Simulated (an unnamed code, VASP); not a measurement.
## HfO2: VASP beside the unnamed code

One calculation is typed for both programs; each brings its own data sets. How far apart do they land? The cell is taken from a series of runs on this material, whose earlier steps may have relaxed, scaled, displaced or heated it; both programs get it as it stands.

Program: the unnamed code. Level of theory: plane waves, with VASP 6.6.1 beside it; LDA. Results are calculated unless marked as measured.

### Step 1. The structure

The structure is tetragonal, space group I4/mmm (No. 139). Conventional cell: a = 3.643 Å, b = 3.643 Å, c = 4.948 Å, α = 90.00°, β = 90.00°, γ = 90.00°. Nearest to O lie 4 Hf at 2.20 Å. Hf has 8 O at 2.20 Å nearest. Farther neighbours and most contacts between anions are not listed.

Coordinates:

```xyz
3
Lattice="0.0000 2.5759 2.4741 2.5759 0.0000 2.4741 2.5759 2.5759 0.0000" Properties=species:S:1:pos:R:3 pbc="T T T"
O     1.2879    1.2879    1.2371
O     3.8638    3.8638    3.7112
Hf    0.0000    0.0000    0.0000
```

### Step 2. VASP: zone-centre phonons, LDA

Second derivatives magnify differences that forces hide, and they need a tight electronic threshold.

Lines of VASP's logs that name or quote its potential files are left out.

INCAR reads:

```
SYSTEM = HfO2
PREC = Accurate
ENCUT = 600
EDIFF = 1E-08
NELM = 120
ISMEAR = 0
SIGMA = 0.01
LREAL = .FALSE.
ALGO = Normal
GGA = CA
NBANDS = 17
LASPH = .TRUE.
LORBIT = 11
LWAVE = .FALSE.
LCHARG = .FALSE.
ISIF = 2
IBRION = 8
LEPSILON = .TRUE.
GGA_COMPAT = .FALSE.
EFERMI = MIDGAP
KPAR = 2
```

POSCAR reads:

```
HfO2
1.0
    0.0000000000      2.5758922373      2.4741204212
    2.5758922373      0.0000000000      2.4741204212
    2.5758922373      2.5758922373      0.0000000000
O Hf
2 1
Direct
    0.2500000000      0.2500000000      0.2500000000
    0.7500000000      0.7500000000      0.7500000000
    0.0000000000      0.0000000000      0.0000000000
```

KPOINTS reads:

```
Automatic mesh
0
Gamma
8 8 8
0 0 0
```

Potentials, in the order of the species: O and Hf_pv (LDA family, release 64).

Launch:

```bash
$ mpirun -np 2 vasp_std
```

Numbers of over 12 decimals in the logs are rounded to 6 here.

The program printed:

```text
[banner, memory and clock lines left out]
running    2 mpi-ranks, on    1 nodes
 distrk:  each k-point on    1 cores,    2 groups
 distr:  one band on    1 cores,    1 groups

 POSCAR found type information on POSCAR O Hf
 POSCAR found :  2 types and       3 ions
 LDA part: xc-table for (Slater(with rela. corr.)+CA(PZ))
 , standard interpolation
 POSCAR, INCAR and KPOINTS ok, starting setup
 FFT: planning ... GRIDC
 FFT: planning ... GRID_SOFT
 FFT: planning ... GRID
 WAVECAR not read
 entering main loop
       N       E                     dE             d eps       ncg     rms          rms(c)
DAV:   1     0.101044877530E+03    0.10104E+03   -0.13895E+04  2006   0.143E+03
DAV:   2    -0.344294116966E+02   -0.13547E+03   -0.13160E+03  2631   0.316E+02
DAV:   3    -0.385922087748E+02   -0.41628E+01   -0.41543E+01  2333   0.503E+01
DAV:   4    -0.386164404377E+02   -0.24232E-01   -0.24227E-01  2614   0.419E+00
DAV:   5    -0.386165888534E+02   -0.14842E-03   -0.14841E-03  2417   0.308E-01    0.485E+01
DAV:   6    -0.331808595415E+02    0.54357E+01   -0.23104E+01  2075   0.336E+01    0.426E+01
DAV:   7    -0.330089751709E+02    0.17188E+00   -0.81670E-01  2247   0.747E+00    0.294E+01
DAV:   8    -0.329535969225E+02    0.55378E-01   -0.31658E-01  2043   0.510E+00    0.869E+00
DAV:   9    -0.329317272455E+02    0.21870E-01   -0.58702E-02  2066   0.212E+00    0.246E+00
DAV:  10    -0.329314120957E+02    0.31515E-03   -0.25622E-03  2479   0.383E-01    0.734E-02
DAV:  11    -0.329313967780E+02    0.15318E-04   -0.13934E-04  2262   0.938E-02    0.685E-02
DAV:  12    -0.329313978068E+02   -0.10288E-05   -0.84237E-06  2603   0.223E-02    0.288E-02
DAV:  13    -0.329313978320E+02   -0.25126E-07   -0.19795E-07  2446   0.412E-03    0.429E-03
DAV:  14    -0.329313978356E+02   -0.36357E-08   -0.74600E-09  1768   0.854E-04
   1 F= -.32931398E+02 E0= -.32931398E+02  d E =0.000000E+00
 Linear response reoptimize wavefunctions to high precision
DAV:   1    -0.329313978361E+02   -0.54615E-09   -0.63147E-10  1545   0.227E-04
DAV:   2    -0.329313978362E+02   -0.28876E-10   -0.80482E-11  1122   0.719E-05
 Linear response G [H, r] |phi>, progress :
  Direction:   1
       N       E                     dE             d eps       ncg     rms
RMM:   1    -0.899435937369E+02   -0.89944E+02    0.71221E+02  2934   0.187E+02
RMM:   2    -0.898039654962E+02    0.13963E+00   -0.19193E+01  3206   0.291E+01
RMM:   3    -0.898349752205E+02   -0.31010E-01   -0.94410E-01  3989   0.403E+00
RMM:   4    -0.898415523229E+02   -0.65771E-02   -0.61530E-02  4117   0.884E-01
RMM:   5    -0.898424126699E+02   -0.86035E-03   -0.49557E-03  4159   0.204E-01
RMM:   6    -0.898424488195E+02   -0.36150E-04   -0.45156E-04  4141   0.507E-02
RMM:   7    -0.898424516641E+02   -0.28446E-05    0.18775E-04  4124   0.141E-02
RMM:   8    -0.898424522353E+02   -0.57116E-06    0.36620E-04  3860   0.550E-03
RMM:   9    -0.898424523551E+02   -0.11983E-06    0.15418E-04  3642   0.329E-03
RMM:  10    -0.898424522456E+02    0.10944E-06    0.31911E-05  3509   0.268E-03
RMM:  11    -0.898424518933E+02    0.35238E-06    0.14878E-04  3115   0.250E-03
RMM:  12    -0.898424518268E+02    0.66494E-07   -0.29183E-05  2799   0.243E-03
RMM:  13    -0.898424517947E+02    0.32093E-07   -0.78551E-05  2660   0.241E-03
RMM:  14    -0.898424518202E+02   -0.25510E-07   -0.91763E-05  2601   0.240E-03
 Linear response G [H, r] |phi>, progress :
  Direction:   2
       N       E                     dE             d eps       ncg     rms
RMM:   1    -0.872252173188E+02   -0.87225E+02    0.68999E+02  2951   0.184E+02
RMM:   2    -0.883183176958E+02   -0.10931E+01   -0.17182E+01  3231   0.278E+01
RMM:   3    -0.883469492354E+02   -0.28632E-01   -0.79815E-01  3967   0.385E+00
RMM:   4    -0.883505715427E+02   -0.36223E-02   -0.55986E-02  4099   0.853E-01
RMM:   5    -0.883511123032E+02   -0.54076E-03   -0.48209E-03  4157   0.202E-01
RMM:   6    -0.883511616760E+02   -0.49373E-04   -0.41291E-04  4127   0.484E-02
RMM:   7    -0.883511646082E+02   -0.29321E-05   -0.49106E-05  4120   0.130E-02
RMM:   8    -0.883511650644E+02   -0.45623E-06   -0.29805E-05  3825   0.470E-03
RMM:   9    -0.883511650139E+02    0.50501E-07   -0.58202E-05  3554   0.263E-03
RMM:  10    -0.883511653339E+02   -0.32004E-06   -0.38901E-05  3417   0.209E-03
RMM:  11    -0.883511656886E+02   -0.35467E-06   -0.23843E-05  3114   0.192E-03
RMM:  12    -0.883511647129E+02    0.97573E-06   -0.35960E-05  2825   0.187E-03
RMM:  13    -0.883511665618E+02   -0.18489E-05   -0.83780E-05  2666   0.185E-03
RMM:  14    -0.883511648068E+02    0.17549E-05   -0.10151E-05  2608   0.184E-03
 Linear response G [H, r] |phi>, progress :
  Direction:   3
       N       E                     dE             d eps       ncg     rms
RMM:   1    -0.886520607786E+02   -0.88652E+02    0.68311E+02  2982   0.183E+02
RMM:   2    -0.892031344506E+02   -0.55107E+00   -0.17011E+01  3187   0.277E+01
RMM:   3    -0.892291929194E+02   -0.26058E-01   -0.83777E-01  3963   0.384E+00
[...]
Direction:   2
       N       E                     dE             d eps       ncg     rms          rms(c)
RMM:   1    -0.418984342757E+00   -0.41898E+00   -0.18060E+00  6729   0.394E+00
RMM:   2    -0.426281543370E+00   -0.72972E-02   -0.13291E-02  5196   0.693E-01    0.158E+00
[...]
RMM:   6    -0.360880061308E+00    0.30444E-04   -0.17790E-06  9260   0.591E-03    0.263E-02
RMM:   7    -0.360877935399E+00    0.21259E-05   -0.17197E-07  9305   0.148E-03    0.185E-02
RMM:   8    -0.360869258026E+00    0.86774E-05   -0.19711E-07  8634   0.253E-03    0.144E-02
RMM:   9    -0.360873034960E+00   -0.37769E-05   -0.88083E-08  9347   0.570E-04    0.547E-03
RMM:  10    -0.360873511030E+00   -0.47607E-06   -0.78369E-08 10069   0.193E-04    0.138E-03
RMM:  11    -0.360873617028E+00   -0.10600E-06   -0.51615E-08  9545   0.149E-04    0.953E-04
RMM:  12    -0.360873574009E+00    0.43019E-07   -0.47208E-08 10378   0.110E-04    0.300E-04
RMM:  13    -0.360873565124E+00    0.88854E-08   -0.71757E-08 10181   0.100E-04    0.328E-05
 first order change of Fermi-energy  -0.10055E-03
 force on displaced ion       1 direction 1 :  -8.928  -0.000   0.000
 Born effective charge ion    1 direction 1 :  -2.815   0.000   0.000
 Linear response progress:
  Degree of freedom:   2/  4
       N       E                     dE             d eps       ncg     rms          rms(c)
RMM:   1    -0.369894425758E+00   -0.36989E+00    0.21730E-01  6895   0.372E+00
RMM:   2    -0.358205335282E+00    0.11689E-01   -0.11028E-02  4970   0.672E-01    0.640E-01
RMM:   3    -0.359465292167E+00   -0.12600E-02   -0.84158E-04  4726   0.176E-01    0.390E-01
RMM:   4    -0.361488814723E+00   -0.20235E-02   -0.68153E-04  4751   0.168E-01    0.413E-02
RMM:   5    -0.361241794243E+00    0.24702E-03   -0.33348E-05  5378   0.341E-02    0.249E-02
RMM:   6    -0.361220961569E+00    0.20833E-04   -0.15482E-06  5826   0.575E-03    0.246E-02
RMM:   7    -0.361220571435E+00    0.39013E-06   -0.98889E-08  5918   0.105E-03    0.247E-02
RMM:   8    -0.361216045389E+00    0.45260E-05   -0.55840E-08  5641   0.939E-04    0.103E-02
RMM:   9    -0.361214342778E+00    0.17026E-05   -0.11008E-07  5188   0.211E-03    0.237E-02
RMM:  10    -0.361214938696E+00   -0.59592E-06   -0.46188E-08  6111   0.439E-04    0.148E-02
RMM:  11    -0.361215729371E+00   -0.79068E-06   -0.22597E-08  5789   0.213E-04    0.913E-03
RMM:  12    -0.361216443444E+00   -0.71407E-06   -0.15754E-08  5596   0.229E-04    0.239E-03
RMM:  13    -0.361216607006E+00   -0.16356E-06    0.22873E-08  6112   0.138E-04    0.906E-05
RMM:  14    -0.361216605451E+00    0.15545E-08    0.97889E-09  6378   0.930E-05    0.944E-05
 first order change of Fermi-energy   0.17860E-03
 force on displaced ion       1 direction 3 :  -0.000  -0.000 -11.472
 Born effective charge ion    1 direction 3 :   0.000   0.000  -2.680
 Linear response progress:
  Degree of freedom:   3/  4
       N       E                     dE             d eps       ncg     rms          rms(c)
RMM:   1    -0.230759944497E+00   -0.23076E+00    0.21839E+00  3946   0.954E+00
RMM:   2    -0.224279314079E+00    0.64806E-02   -0.27874E-02  4861   0.114E+00    0.796E-01
RMM:   3    -0.223458439500E+00    0.82087E-03   -0.10037E-03  5911   0.152E-01    0.414E-01
RMM:   4    -0.222842383145E+00    0.61606E-03   -0.12416E-04  6495   0.612E-02    0.198E-01
RMM:   5    -0.222485394395E+00    0.35699E-03   -0.21552E-05  6589   0.282E-02    0.200E-02
RMM:   6    -0.222501767204E+00   -0.16373E-04   -0.25158E-06  6468   0.901E-03    0.158E-02
RMM:   7    -0.222507698477E+00   -0.59313E-05   -0.11974E-06  7211   0.239E-03    0.118E-02
RMM:   8    -0.222506602471E+00    0.10960E-05   -0.75020E-06  6813   0.946E-04    0.151E-03
RMM:   9    -0.222506196670E+00    0.40580E-06   -0.57319E-06  7275   0.359E-04    0.123E-04
RMM:  10    -0.222506473023E+00   -0.27635E-06   -0.29601E-06  7065   0.200E-04    0.369E-05
RMM:  11    -0.222506516819E+00   -0.43796E-07   -0.16295E-06  7359   0.138E-04    0.130E-04
RMM:  12    -0.222506517012E+00   -0.19296E-09   -0.83666E-07  7279   0.112E-04    0.710E-05
RMM:  13    -0.222506523430E+00   -0.64182E-08   -0.49415E-07  6628   0.101E-04    0.253E-05
RMM:  14    -0.222506526284E+00   -0.28535E-08   -0.29568E-07  5870   0.952E-05    0.795E-06
RMM:  15    -0.222506528911E+00   -0.26271E-08   -0.19164E-07  5505   0.927E-05    0.950E-06
RMM:  16    -0.222506530199E+00   -0.12883E-08   -0.13211E-07  5267   0.911E-05    0.426E-06
RMM:  17    -0.222506530526E+00   -0.32710E-09   -0.11083E-07  5084   0.905E-05    0.616E-06
RMM:  18    -0.222506530951E+00   -0.42473E-09   -0.93799E-08  4928   0.899E-05    0.272E-06
 first order change of Fermi-energy   0.19197E-03
 force on displaced ion       3 direction 1 :  -3.375   0.000   0.000
 Born effective charge ion    3 direction 1 :   5.629   0.000   0.000
 Linear response progress:
  Degree of freedom:   4/  4
       N       E                     dE             d eps       ncg     rms          rms(c)
RMM:   1    -0.230804135341E+00   -0.23080E+00    0.21440E+00  2494   0.938E+00
RMM:   2    -0.224814147071E+00    0.59900E-02   -0.27815E-02  3026   0.112E+00    0.727E-01
RMM:   3    -0.224027382423E+00    0.78676E-03   -0.94998E-04  3589   0.148E-01    0.373E-01
RMM:   4    -0.223444163014E+00    0.58322E-03   -0.10419E-04  3900   0.571E-02    0.184E-01
RMM:   5    -0.223074697594E+00    0.36947E-03   -0.21927E-05  3982   0.292E-02    0.166E-02
RMM:   6    -0.223091677345E+00   -0.16980E-04   -0.25329E-06  3939   0.903E-03    0.141E-02
RMM:   7    -0.223097160549E+00   -0.54832E-05   -0.40571E-07  4374   0.232E-03    0.109E-02
RMM:   8    -0.223096728573E+00    0.43198E-06   -0.89244E-06  4110   0.847E-04    0.654E-04
RMM:   9    -0.223096324076E+00    0.40450E-06   -0.67625E-06  4528   0.342E-04    0.121E-04
RMM:  10    -0.223096605376E+00   -0.28130E-06   -0.42470E-06  4216   0.175E-04    0.913E-05
RMM:  11    -0.223096664195E+00   -0.58820E-07   -0.21118E-06  4376   0.114E-04    0.103E-04
RMM:  12    -0.223096668555E+00   -0.43600E-08   -0.11134E-06  4489   0.909E-05    0.486E-05
RMM:  13    -0.223096678867E+00   -0.10312E-07   -0.58745E-07  3875   0.795E-05    0.194E-05
RMM:  14    -0.223096683473E+00   -0.46059E-08   -0.37080E-07  3437   0.744E-05    0.932E-06
RMM:  15    -0.223096684878E+00   -0.14048E-08   -0.16395E-07  3185   0.721E-05    0.653E-06
RMM:  16    -0.223096688053E+00   -0.31747E-08   -0.15915E-07  3114   0.710E-05    0.731E-07
RMM:  17    -0.223096688083E+00   -0.30207E-10   -0.53009E-08  2925   0.702E-05    0.532E-07
 first order change of Fermi-energy  -0.27084E-03
 force on displaced ion       3 direction 3 :   0.000   0.000  -3.892
 Born effective charge ion    3 direction 3 :   0.000   0.000   5.360
 Born effective charges drift removed
 Linear response finished
```

(Continued in part 2 of 2.)

[Lines on the potential files, build, host, timing and source positions are cut from VASP's logs without a mark.]

[Logs are printed without paths, hosts, clocks, repeated set-up lines and the standing remarks that a program may print on its own settings, such as how far it seeks lower states.]

[Hosts, paths, dates, database ids (printed as entryN), source tags and the programs' standing remarks are cut or masked in the printed files.]

[VASP runs that did not converge can be left out without a line of their own.]
